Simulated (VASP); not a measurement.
# NaLiICl (Pmmm) in VASP: a series of runs

NaLiICl is run at these levels: PBEsol; tasks: single point.

All numbers are computed with VASP 6.6.1; they aren't measurements. Logs are shortened: lines on timing, memory, paths and dates and some standing lists are left out, and cuts for length are marked.

## (1) The cell of the first run

It takes space group Pmmm (No. 47, orthorhombic). Conventional cell: a = 3.846 Å, b = 4.337 Å, c = 6.215 Å, α = 90.00°, β = 90.00°, γ = 90.00°. Na (site symmetry mmm) has 4 Cl at 2.90 Å and 2 I at 3.11 Å and 2 Na at 3.85 Å within 3.9 Å. Li (site symmetry mmm) has 4 I at 2.90 Å and 2 Cl at 3.11 Å and 2 Li at 3.85 Å within 3.9 Å. Within 3.9 Å of I (site symmetry mmm) lie 4 Li at 2.90 Å and 2 Na at 3.11 Å and 2 I at 3.85 Å. Within 3.9 Å of Cl (site symmetry mmm) lie 4 Na at 2.90 Å and 2 Li at 3.11 Å and 2 Cl at 3.85 Å.

## (2) Single point, PBEsol (strain -0.0600 x Voigt [1, -1, 0, 0, 0, 0])

Input file INCAR:

```
PREC = Accurate
ENCUT = 520
EDIFF = 1E-6
ISMEAR = 0
SIGMA = 0.05
LREAL = False
LASPH = True
NELM = 100
ALGO = Normal
ISIF = 2
LWAVE = False
LCHARG = False
GGA = PS
NBANDS = 20
```

Input file KPOINTS:

```
regular mesh
0
Gamma
  6 6 4
```

Input file POSCAR:

```
NaLiICl
1.0
    3.8461378400      0.0000000000      0.0000000000
    0.0000000000      4.3371341600      0.0000000000
    0.0000000000      0.0000000000      6.2153440000
Na Li I Cl
1 1 1 1
Direct
    0.5000000000      0.5000000000      0.5000000000
    0.0000000000      0.0000000000      0.0000000000
    0.5000000000      0.5000000000      0.0000000000
    0.0000000000      0.0000000000      0.5000000000
```

Potentials or basis: VASP PAW PBE potentials, release 64 (Na_pv, Li_sv, I, Cl).

Command:

```
$ cat potpaw_PBE.64/Na_pv/POTCAR potpaw_PBE.64/Li_sv/POTCAR potpaw_PBE.64/I/POTCAR potpaw_PBE.64/Cl/POTCAR > POTCAR
$ mpirun -np 1 vasp_std > vasp.out
```

OUTCAR:

```text
PREC = Accurate
   ENCUT = 520
   EDIFF = 1E-6
   ISMEAR = 0
   LREAL = False
   LASPH = True
   NELM = 100
   ISIF = 2
   GGA = PS

 ion  position               nearest neighbor table
   1  0.500  0.500  0.500-   3 3.11   3 3.11
   2  0.000  0.000  0.000-   3 2.90   3 2.90   3 2.90   3 2.90
   3  0.500  0.500  0.000-   2 2.90   2 2.90   2 2.90   2 2.90   1 3.11   1 3.11
   4  0.000  0.000  0.500-

  LATTYP: Found a simple orthorhombic cell.
 ALAT       =     3.8461378400
 B/A-ratio  =     1.1276595745
 C/A-ratio  =     1.6159961651

  Lattice vectors:

 A1 = (   3.8461378400,   0.0000000000,   0.0000000000)
 A2 = (   0.0000000000,   4.3371341600,   0.0000000000)
 A3 = (   0.0000000000,   0.0000000000,   6.2153440000)

Analysis of symmetry for initial positions (statically):
=====================================================================
 Subroutine PRICEL returns:
 Original cell was already a primitive cell.

 Routine SETGRP: Setting up the symmetry group for a
 simple orthorhombic supercell.

 Subroutine GETGRP returns: Found  8 space group operations
 (whereof  8 operations were pure point group operations)
 out of a pool of  8 trial point group operations.

The static configuration has the point symmetry D_2h.

Analysis of symmetry for dynamics (positions and initial velocities):
=====================================================================
 Subroutine PRICEL returns:
 Original cell was already a primitive cell.

 Routine SETGRP: Setting up the symmetry group for a
 simple orthorhombic supercell.

 Subroutine GETGRP returns: Found  8 space group operations
 (whereof  8 operations were pure point group operations)
 out of a pool of  8 trial point group operations.

The dynamic configuration has the point symmetry D_2h.

 Subroutine INISYM returns: Found  8 space group operations
 (whereof  8 operations are pure point group operations),
 and found     1 'primitive' translations

----------------------------------------------------------------------------------------

                                     Primitive cell

  volume of cell :     103.6795

  direct lattice vectors                    reciprocal lattice vectors
[... 87 lines left out ...]
   LSORBIT =      F    spin-orbit coupling
   LASPH  =      T    aspherical Exc in radial PAW
   ENCUT  =  520.0 eV  38.22 Ry    6.18 a.u.   7.15  8.06 11.56*2*pi/ulx,y,z
   NELM   =    100;   NELMIN=  2; NELMDL= -5     # of ELM steps
   EDIFF  = 0.1E-05   stopping-criterion for ELM
   LREAL  =      F    real-space projection
   EDIFFG = 0.1E-04   stopping-criterion for IOM
   NSW    =      0    number of steps for IOM
   IBRION =     -1    ionic relax: 0-MD 1-quasi-New 2-CG
   NFREE  =      0    steps in history (QN), initial steepest desc. (CG)
   ISIF   =      2    stress and relaxation
   ISYM   =      2    0-nonsym 1-usesym 2-fastsym
   POTIM  = 0.5000    time-step for ionic-motion
   TEBEG  =    0.0;   TEEND  =   0.0 temperature during run
   PSTRESS=    0.0 pullay stress
   NELECT =      24.0000    total number of electrons
   NUPDOWN=      -1.0000    fix difference up-down
   EMIN   =  10.00;   EMAX   =-10.00  energy-range for DOS
   EFERMI =   0.00;   METHOD = LEGACY
   ISMEAR =     0;   SIGMA  =   0.05  broadening in eV -4-tet -1-fermi 0-gaus
   EFERMI_NEDOS =   21; number of points for ismear=-14 and -15
   IALGO  =     38    algorithm
   IMIX   =      4    mixing-type and parameters
     AMIX     =   0.40;   BMIX     =  1.00
     AMIX_MAG =   1.60;   BMIX_MAG =  1.00
  volume/ion in A,a.u.               =      25.92       174.92
  Fermi-wavevector in a.u.,A,eV,Ry     =   1.005189  1.899531 13.747387  1.010404
  Thomas-Fermi vector in A             =   2.137852
   LORBIT       =      0    0 simple, 1 ext, 2 COOP (PROOUT), +10 PAW based schemes
   GGA     = PS    functional components
   LHFCALC =     F    Hartree Fock is set to
   AEXX    =    0.0000 exact exchange contribution
   IVDW    =     0    specifies the selected vdW correction
   LEPSILON=     F    determine dielectric tensor
   LRPA    =     F    only Hartree local field effects (RPA)
 non-spin polarized calculation
 Gauss-broadening in eV      SIGMA  =   0.05
  energy-cutoff  :      520.00
  volume of cell :      103.68
 maximum number of plane-waves:      2812
 NGX is ok and might be reduce to    30
   NGX = 15   NGY = 17   NGZ = 23

 number of electron      24.0000003 magnetization

 Free energy of the ion-electron system (eV)
  ---------------------------------------------------
  ext. energy  EPLUGINS =         0.00000000
  ---------------------------------------------------
  free energy    TOTEN  =       -12.86867004 eV

  energy without entropy =      -12.86867004  energy(sigma->0) =      -12.86867004

 E-fermi :   1.4703     XC(G=0):  -8.1159

 val. band max:        1.2221344405   @ k =   0.0000   0.5000   0.5000
 cond. band min:       4.7283615584   @ k =   0.0000   0.0000   0.0000
 fundamental gap:      3.5062271179
 Fermi energy:         1.4703150989

 k-point     1 :       0.0000    0.0000    0.0000
  band No.  band energies     occupation
      1     -43.7863      2.00000
      2     -21.0223      2.00000
      3     -20.9881      2.00000
      4     -20.9680      2.00000
      5     -12.2454      2.00000
      6     -10.5809      2.00000
[... 541 lines left out ...]
     19       9.8458      0.00000
     20      10.1505      0.00000

 [... further k-points ...]

------------------------ aborting loop because EDIFF is reached ----------------------------------------

  FORCE on cell =-STRESS in cart. coord.  units (eV):
  Direction    XX          YY          ZZ          XY          YZ          ZX
  --------------------------------------------------------------------------------------
  -------------------------------------------------------------------------------------
  Total        0.7793530     -1.7560093     -0.7332113      0.0000000      0.0000000      0.0000000
  in kB       12.0434776    -27.1359188    -11.3304428      0.0000000      0.0000000      0.0000000
  external PRESSURE =      -8.8076280 kB  Pullay stress =       0.0000000 kB

 VOLUME and BASIS-vectors are now :
 -----------------------------------------------------------------------------
  energy-cutoff  :      520.00
  volume of cell :      103.68
      direct lattice vectors                 reciprocal lattice vectors
     3.846137840  0.000000000  0.000000000     0.260001082  0.000000000  0.000000000
     0.000000000  4.337134160  0.000000000     0.000000000  0.230566997  0.000000000
     0.000000000  0.000000000  6.215344000     0.000000000  0.000000000  0.160892140

 POSITION                                       TOTAL-FORCE (eV/Angst)
 -----------------------------------------------------------------------------------
      1.92307      2.16857      3.10767         0.000000      0.000000      0.000000
      0.00000      0.00000      0.00000         0.000000      0.000000      0.000000
      1.92307      2.16857      0.00000         0.000000      0.000000      0.000000
      0.00000      0.00000      3.10767         0.000000      0.000000      0.000000
 -----------------------------------------------------------------------------------
    total drift:                                0.000000      0.000000      0.000000

  FREE ENERGIE OF THE ION-ELECTRON SYSTEM (eV)
  ---------------------------------------------------
  free  energy   TOTEN  =       -12.8686700448 eV

  energy  without entropy=      -12.8686700448  energy(sigma->0) =      -12.86867004
```

OSZICAR:

```text
N       E                     dE             d eps       ncg     rms          rms(c)
DAV:   1     0.166877217579E+03    0.16688E+03   -0.10195E+04  1920   0.111E+03
DAV:   2     0.230321982206E+01   -0.16457E+03   -0.15662E+03  2292   0.258E+02
DAV:   3    -0.123878202310E+02   -0.14691E+02   -0.14613E+02  2368   0.796E+01
DAV:   4    -0.131036726881E+02   -0.71585E+00   -0.71376E+00  3424   0.162E+01
DAV:   5    -0.131122798212E+02   -0.86071E-02   -0.86042E-02  2344   0.166E+00    0.287E+00
DAV:   6    -0.128824739475E+02    0.22981E+00   -0.36157E-01  2512   0.345E+00    0.195E+00
DAV:   7    -0.128651072042E+02    0.17367E-01   -0.16896E-01  2624   0.208E+00    0.116E+00
DAV:   8    -0.128690425953E+02   -0.39354E-02   -0.24749E-02  2676   0.875E-01    0.229E-01
DAV:   9    -0.128684244800E+02    0.61812E-03   -0.39157E-03  2616   0.360E-01    0.854E-02
DAV:  10    -0.128686613201E+02   -0.23684E-03   -0.67174E-04  2240   0.148E-01    0.234E-02
DAV:  11    -0.128686688411E+02   -0.75210E-05   -0.35476E-05  2744   0.340E-02    0.806E-03
DAV:  12    -0.128686701068E+02   -0.12657E-05   -0.24760E-06  2264   0.135E-02    0.480E-03
DAV:  13    -0.128686700448E+02    0.62008E-07   -0.59613E-07  1400   0.488E-03
   1 F= -.12868670E+02 E0= -.12868670E+02  d E =-.120994E-13
```

Wall time 78 s (1 thread of Intel Xeon Platinum 8488C (Sapphire Rapids), shared host); peak memory 0.26 GiB.

What came out:

```yaml
Free_energy: -12.8687 eV
Band_gap_on_the_k_mesh: 3.51 eV (least direct gap 3.72 eV)
```

Levels at points of the mesh, in eV from the valence-band top:
```tsv
k point	band 8	band 9	band 10	band 11	band 12	band 13	band 14	band 15	band 16	band 17
(0.00, 0.00, 0.00)	-1.93	-1.20	-1.14	-0.80	-0.22	3.51	4.63	6.09	8.05	8.40
(0.50, 0.00, 0.00)	-2.50	-1.85	-1.56	-1.47	-0.78	4.91	5.90	5.91	6.52	6.98
(0.00, 0.50, 0.00)	-2.50	-1.99	-1.76	-1.11	0.00	5.81	5.90	6.42	6.94	7.34
(0.50, 0.50, 0.00)	-2.92	-1.86	-1.85	-1.69	-1.19	4.19	5.56	5.58	5.81	8.51
(0.00, 0.00, 0.50)	-1.98	-1.68	-1.45	-1.13	-0.32	4.91	5.61	6.36	6.85	7.38
(0.50, 0.00, 0.50)	-2.88	-1.55	-1.32	-1.01	-0.77	4.23	4.56	5.70	7.25	7.79
(0.00, 0.50, 0.50)	-3.04	-1.26	-1.11	-1.08	0.00	4.18	5.37	6.89	7.14	8.26
(0.50, 0.50, 0.50)	-2.56	-2.33	-2.17	-1.71	-1.38	4.98	6.48	6.69	7.11	7.33
```

Caveat: the cell differs from its parent crystal (strain -0.0600 x Voigt [1, -1, 0, 0, 0, 0]); the cutoff is under 1.25 times the usual one of these potentials, so pressure, stress and relaxed cells hold a basis-set (Pulay) error; the PAW data sets were made with another functional, which shifts forces and pressure a little; spin-orbit coupling is left out, which moves the levels of the heavy elements. A k mesh can miss the band edges.

## (3) Single point, PBEsol (strain +0.0450 x Voigt [1, -1, 0, 0, 0, 0])

Input file INCAR:

```
ALGO     = Normal         # electronic algorithm
EDIFF    = 1E-7           # SCF threshold, eV
ENCUT    = 520            # plane-wave cutoff, eV
GGA      = PS             # functional
ISIF     = 2              # what is computed and relaxed
ISMEAR   = 0              # smearing method
LASPH    = True           # aspherical terms in the spheres
LCHARG   = False          # write CHGCAR
LREAL    = False          # projectors in reciprocal space
LWAVE    = False          # write WAVECAR
NBANDS   = 20             # bands
NELM     = 100            # most SCF steps
PREC     = Accurate       # precision mode
SIGMA    = 0.05           # smearing width, eV
```

Input file KPOINTS:

```
k-points
0
Gamma
  6 6 4
```

Edit POSCAR of step 2 so:

```diff
@@ -2,4 +2,4 @@
 1.0
-    3.8461378400      0.0000000000      0.0000000000
-    0.0000000000      4.3371341600      0.0000000000
+    4.2757596200      0.0000000000      0.0000000000
+    0.0000000000      3.9075123800      0.0000000000
     0.0000000000      0.0000000000      6.2153440000
```

Potentials or basis: VASP PAW PBE potentials, release 64 (Na_pv, Li_sv, I, Cl).

Command:

```
$ cat potpaw_PBE.64/Na_pv/POTCAR potpaw_PBE.64/Li_sv/POTCAR potpaw_PBE.64/I/POTCAR potpaw_PBE.64/Cl/POTCAR > POTCAR
$ mpirun -np 1 vasp_std > vasp.out
```

It took 58 s on 1 thread of Intel Xeon Platinum 8488C (Sapphire Rapids), shared host; peak memory 0.26 GiB.

It converged, with:

```yaml
Free_energy: -12.9009 eV
Band_gap_on_the_k_mesh: 3.67 eV (least direct gap 3.90 eV)
```

Levels at points of the mesh, in eV from the valence-band top:
```csv
k point,band 8,band 9,band 10,band 11,band 12,band 13,band 14,band 15,band 16,band 17
"(0.00, 0.00, 0.00)",-1.71,-1.17,-0.92,-0.65,-0.23,3.67,4.87,6.09,8.38,8.56
"(0.50, 0.00, 0.00)",-2.36,-1.84,-1.58,-1.06,0.00,5.82,6.04,6.63,7.04,7.26
"(0.00, 0.50, 0.00)",-2.36,-1.73,-1.39,-1.37,-0.58,5.14,6.04,6.19,6.71,7.06
"(0.50, 0.50, 0.00)",-2.81,-1.73,-1.72,-1.56,-1.07,4.32,5.71,5.73,5.91,8.64
"(0.00, 0.00, 0.50)",-1.84,-1.49,-1.20,-1.08,-0.35,5.12,5.77,6.39,7.07,7.53
"(0.50, 0.00, 0.50)",-2.88,-1.13,-1.05,-0.93,0.00,4.33,5.40,7.05,7.05,8.32
"(0.00, 0.50, 0.50)",-2.76,-1.38,-1.18,-0.88,-0.58,4.37,4.79,5.98,7.33,7.97
"(0.50, 0.50, 0.50)",-2.48,-2.17,-2.06,-1.59,-1.25,5.12,6.69,6.82,7.17,7.46
```

Caveat: the cell differs from its parent crystal (strain +0.0450 x Voigt [1, -1, 0, 0, 0, 0]); the cutoff is under 1.25 times the usual one of these potentials, so pressure, stress and relaxed cells hold a basis-set (Pulay) error; the PAW data sets were made with another functional, which shifts forces and pressure a little; spin-orbit coupling is left out, which moves the levels of the heavy elements.
